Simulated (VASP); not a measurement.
# ZrOs (Pm-3m) in VASP: single point with r2SCAN

Aim: the single point of ZrOs with r2SCAN.

All numbers are computed with VASP 6.6.1; they aren't measurements. Logs are shortened: lines on timing, memory, paths and dates and some standing lists are left out, and cuts for length are marked.

**1. The structure**

It takes space group Pm-3m (No. 221, cubic). The conventional cell has a = 3.316 Å, b = 3.316 Å, c = 3.316 Å, α = 90.00°, β = 90.00°, γ = 90.00°. Zr (site symmetry m-3m) has 8 Os at 2.87 Å as nearest neighbours. Os (site symmetry m-3m) is surrounded by 8 Zr at 2.87 Å.

**2. Single point, r2SCAN**

File POSCAR:

```
ZrOs
1.0
    3.3158330000      0.0000000000      0.0000000000
    0.0000000000      3.3158330000      0.0000000000
    0.0000000000      0.0000000000      3.3158330000
Zr Os
1 1
Direct
    0.5000000000      0.5000000000      0.5000000000
    0.0000000000      0.0000000000      0.0000000000
```

File INCAR.step1:

```
PREC = Accurate
ENCUT = 520
ISMEAR = -1
SIGMA = 0.1084
LREAL = F
LASPH = T
NELM = 60
NBANDS = 17
GGA = PE
ALGO = Normal
EDIFF = 1E-4
LWAVE = T
LCHARG = F
```

File INCAR.step2:

```
PREC = Accurate
ENCUT = 520
EDIFF = 1E-6
ISMEAR = -1
SIGMA = 0.1084
LREAL = F
LASPH = T
NELM = 60
ALGO = Normal
ISIF = 2
LWAVE = F
LCHARG = T
METAGGA = R2SCAN
LMIXTAU = T
LELF = T
LVHAR = T
NBANDS = 17
ISTART = 1
```

File KPOINTS:

```
regular mesh
0
Gamma
  10 10 10
```

Potentials or basis: VASP PAW PBE potentials, release 64 (Zr_sv, Os).

Started as:

```console
> cat potpaw_PBE.64/Zr_sv/POTCAR potpaw_PBE.64/Os/POTCAR > POTCAR
> cp INCAR.step1 INCAR
> mpirun -np 1 vasp_std > vasp.out
> cp INCAR.step2 INCAR
> mpirun -np 1 vasp_std > vasp.out
```

OUTCAR:

```text
PREC = Accurate
   ENCUT = 520
   EDIFF = 1E-6
   ISMEAR = -1
   LREAL = F
   LASPH = T
   NELM = 60
   ISIF = 2
   METAGGA = R2SCAN
   ISTART = 1

 ion  position               nearest neighbor table
   1  0.500  0.500  0.500-   2 2.87   2 2.87   2 2.87   2 2.87   2 2.87   2 2.87   2 2.87   2 2.87

   2  0.000  0.000  0.000-   1 2.87   1 2.87   1 2.87   1 2.87   1 2.87   1 2.87   1 2.87   1 2.87

  LATTYP: Found a simple cubic cell.
 ALAT       =     3.3158330000

  Lattice vectors:

 A1 = (   3.3158330000,   0.0000000000,   0.0000000000)
 A2 = (   0.0000000000,   3.3158330000,   0.0000000000)
 A3 = (   0.0000000000,   0.0000000000,   3.3158330000)

Analysis of symmetry for initial positions (statically):
=====================================================================
 Subroutine PRICEL returns:
 Original cell was already a primitive cell.

 Routine SETGRP: Setting up the symmetry group for a
 simple cubic supercell.

 Subroutine GETGRP returns: Found 48 space group operations
 (whereof 48 operations were pure point group operations)
 out of a pool of 48 trial point group operations.

The static configuration has the point symmetry O_h .

Analysis of symmetry for dynamics (positions and initial velocities):
=====================================================================
 Subroutine PRICEL returns:
 Original cell was already a primitive cell.

 Routine SETGRP: Setting up the symmetry group for a
 simple cubic supercell.

 Subroutine GETGRP returns: Found 48 space group operations
 (whereof 48 operations were pure point group operations)
 out of a pool of 48 trial point group operations.

The dynamic configuration has the point symmetry O_h .

 Subroutine INISYM returns: Found 48 space group operations
 (whereof 48 operations are pure point group operations),
 and found     1 'primitive' translations

----------------------------------------------------------------------------------------

                                     Primitive cell

  volume of cell :      36.4567

  direct lattice vectors                    reciprocal lattice vectors
     3.315833000  0.000000000  0.000000000     0.301583343  0.000000000  0.000000000
     0.000000000  3.315833000  0.000000000     0.000000000  0.301583343  0.000000000
     0.000000000  0.000000000  3.315833000     0.000000000  0.000000000  0.301583343

  length of vectors
     3.315833000  3.315833000  3.315833000     0.301583343  0.301583343  0.301583343

  position of ions in fractional coordinates (direct lattice)
     0.500000000  0.500000000  0.500000000
[... 74 lines left out ...]
   LSORBIT =      F    spin-orbit coupling
   LASPH  =      T    aspherical Exc in radial PAW
   ENCUT  =  520.0 eV  38.22 Ry    6.18 a.u.   6.17  6.17  6.17*2*pi/ulx,y,z
   NELM   =     60;   NELMIN=  2; NELMDL=  0     # of ELM steps
   EDIFF  = 0.1E-05   stopping-criterion for ELM
   LREAL  =      F    real-space projection
   EDIFFG = 0.1E-04   stopping-criterion for IOM
   NSW    =      0    number of steps for IOM
   IBRION =     -1    ionic relax: 0-MD 1-quasi-New 2-CG
   NFREE  =      0    steps in history (QN), initial steepest desc. (CG)
   ISIF   =      2    stress and relaxation
   ISYM   =      2    0-nonsym 1-usesym 2-fastsym
   POTIM  = 0.5000    time-step for ionic-motion
   TEBEG  =    0.0;   TEEND  =   0.0 temperature during run
   PSTRESS=    0.0 pullay stress
   NELECT =      20.0000    total number of electrons
   NUPDOWN=      -1.0000    fix difference up-down
   EMIN   =  10.00;   EMAX   =-10.00  energy-range for DOS
   EFERMI =   0.00;   METHOD = LEGACY
   ISMEAR =    -1;   SIGMA  =   0.11  broadening in eV -4-tet -1-fermi 0-gaus
   EFERMI_NEDOS =   21; number of points for ismear=-14 and -15
   IALGO  =     38    algorithm
   IMIX   =      4    mixing-type and parameters
     AMIX     =   0.40;   BMIX     =  1.00
     AMIX_MAG =   1.60;   BMIX_MAG =  1.00
  volume/ion in A,a.u.               =      18.23       123.01
  Fermi-wavevector in a.u.,A,eV,Ry     =   1.340167  2.532548 24.436703  1.796047
  Thomas-Fermi vector in A             =   2.468501
   LORBIT       =      0    0 simple, 1 ext, 2 COOP (PROOUT), +10 PAW based schemes
   METAGGA = R2SCAN    functional components
   LHFCALC =     F    Hartree Fock is set to
   AEXX    =    0.0000 exact exchange contribution
   IVDW    =     0    specifies the selected vdW correction
   LEPSILON=     F    determine dielectric tensor
   LRPA    =     F    only Hartree local field effects (RPA)
 non-spin polarized calculation
  energy-cutoff  :      520.00
  volume of cell :       36.46
 maximum number of plane-waves:      1021
 NGX is ok and might be reduce to    28
   NGX = 13   NGY = 13   NGZ = 13

 number of electron      20.0000000 magnetization

 Free energy of the ion-electron system (eV)
  ---------------------------------------------------
  ext. energy  EPLUGINS =         0.00000000
  ---------------------------------------------------
  free energy    TOTEN  =       -77.05836172 eV

  energy without entropy =      -77.04511837  energy(sigma->0) =      -77.05174005

 E-fermi :   9.2449     XC(G=0): -13.4298

 val. band max:        9.2281076772   @ k =   0.5000   0.1000   0.1000
 cond. band min:       9.3470997159   @ k =   0.5000   0.4000   0.1000
 fundamental gap:      0.1189920387
 Fermi energy:         9.2448844647

 k-point     1 :       0.0000    0.0000    0.0000
  band No.  band energies     occupation
      1     -41.4559      2.00000
      2     -18.6079      2.00000
      3     -18.6079      2.00000
      4     -18.6079      2.00000
      5       0.9706      2.00000
      6       4.1730      2.00000
[... 457 lines left out ...]
      4     -18.6303      2.00000
      5       2.9836      2.00000
      6       5.2158      2.00000
[... 9 lines left out ...]
     16      15.5157      0.00000
     17      20.8186      0.00000

 [... further k-points ...]
[... 5 lines left out ...]
  --------------------------------------------------------------------------------------
  -------------------------------------------------------------------------------------
  Total       -1.8570197     -1.8570197     -1.8570197      0.0000000      0.0000000      0.0000000
  in kB      -81.6110846    -81.6110846    -81.6110846      0.0000000      0.0000000      0.0000000
  external PRESSURE =     -81.6110846 kB  Pullay stress =       0.0000000 kB

 VOLUME and BASIS-vectors are now :
 -----------------------------------------------------------------------------
  energy-cutoff  :      520.00
  volume of cell :       36.46
      direct lattice vectors                 reciprocal lattice vectors
     3.315833000  0.000000000  0.000000000     0.301583343  0.000000000  0.000000000
     0.000000000  3.315833000  0.000000000     0.000000000  0.301583343  0.000000000
     0.000000000  0.000000000  3.315833000     0.000000000  0.000000000  0.301583343

 POSITION                                       TOTAL-FORCE (eV/Angst)
 -----------------------------------------------------------------------------------
      1.65792      1.65792      1.65792         0.000000      0.000000      0.000000
      0.00000      0.00000      0.00000         0.000000      0.000000      0.000000
 -----------------------------------------------------------------------------------
    total drift:                                0.000000      0.000000      0.000000

  FREE ENERGIE OF THE ION-ELECTRON SYSTEM (eV)
  ---------------------------------------------------
  free  energy   TOTEN  =       -77.0583617173 eV

  energy  without entropy=      -77.0451183740  energy(sigma->0) =      -77.05174005
```

OSZICAR.step1:

```text
N       E                     dE             d eps       ncg     rms          rms(c)
DAV:   1     0.146094182824E+03    0.14609E+03   -0.10635E+04  2000   0.115E+03
DAV:   2    -0.127305434752E+02   -0.15882E+03   -0.15123E+03  2153   0.343E+02
DAV:   3    -0.214875108580E+02   -0.87570E+01   -0.86130E+01  3091   0.662E+01
DAV:   4    -0.218531126210E+02   -0.36560E+00   -0.36438E+00  2321   0.853E+00
DAV:   5    -0.218586370531E+02   -0.55244E-02   -0.55228E-02  2784   0.115E+00    0.172E+01
DAV:   6    -0.210922222351E+02    0.76641E+00   -0.10204E+00  2035   0.782E+00    0.696E+00
DAV:   7    -0.209147168915E+02    0.17751E+00   -0.64315E-01  2328   0.575E+00    0.175E+00
DAV:   8    -0.208923356819E+02    0.22381E-01   -0.12945E-01  2677   0.248E+00    0.849E-01
DAV:   9    -0.208919932763E+02    0.34241E-03   -0.11863E-02  2194   0.101E+00    0.850E-02
DAV:  10    -0.208921119547E+02   -0.11868E-03   -0.29491E-04  2357   0.150E-01    0.285E-02
DAV:  11    -0.208921275460E+02   -0.15591E-04   -0.23608E-05  1057   0.456E-02
   1 F= -.20892128E+02 E0= -.20884550E+02  d E =-.151541E-01
```

Wall time 74 s (1 thread of Intel Xeon 6975P-C (Granite Rapids), shared host); peak memory 0.19 GiB.

Results:

| Quantity | Value |
| --- | --- |
| Free energy | -77.0584 eV |
| Pressure | -8.2 GPa |
| Band gap on the k mesh | none (metal or under the smearing width) |

Levels at points of the mesh, in eV from the Fermi level:
```
           k point  band 7  band 8  band 9  band 10  band 11  band 12  band 13  band 14
(0.00, 0.00, 0.00)   -5.07   -1.71   -1.71    -1.71     2.25     2.25     5.06     5.06
(0.50, 0.00, 0.00)   -3.40   -1.88   -1.88    -0.92    -0.89     1.00     1.01     1.01
(0.50, 0.50, 0.00)   -3.38   -3.38    0.55     0.61     0.90     0.90     2.79     5.04
(0.50, 0.50, 0.50)   -3.14   -2.20   -2.20    -2.20     0.65     0.65     3.79     5.21
```

Caveat: the PAW data sets were made with another functional, which shifts forces and pressure a little. Spin-orbit coupling is left out, which matters for the levels of Os.
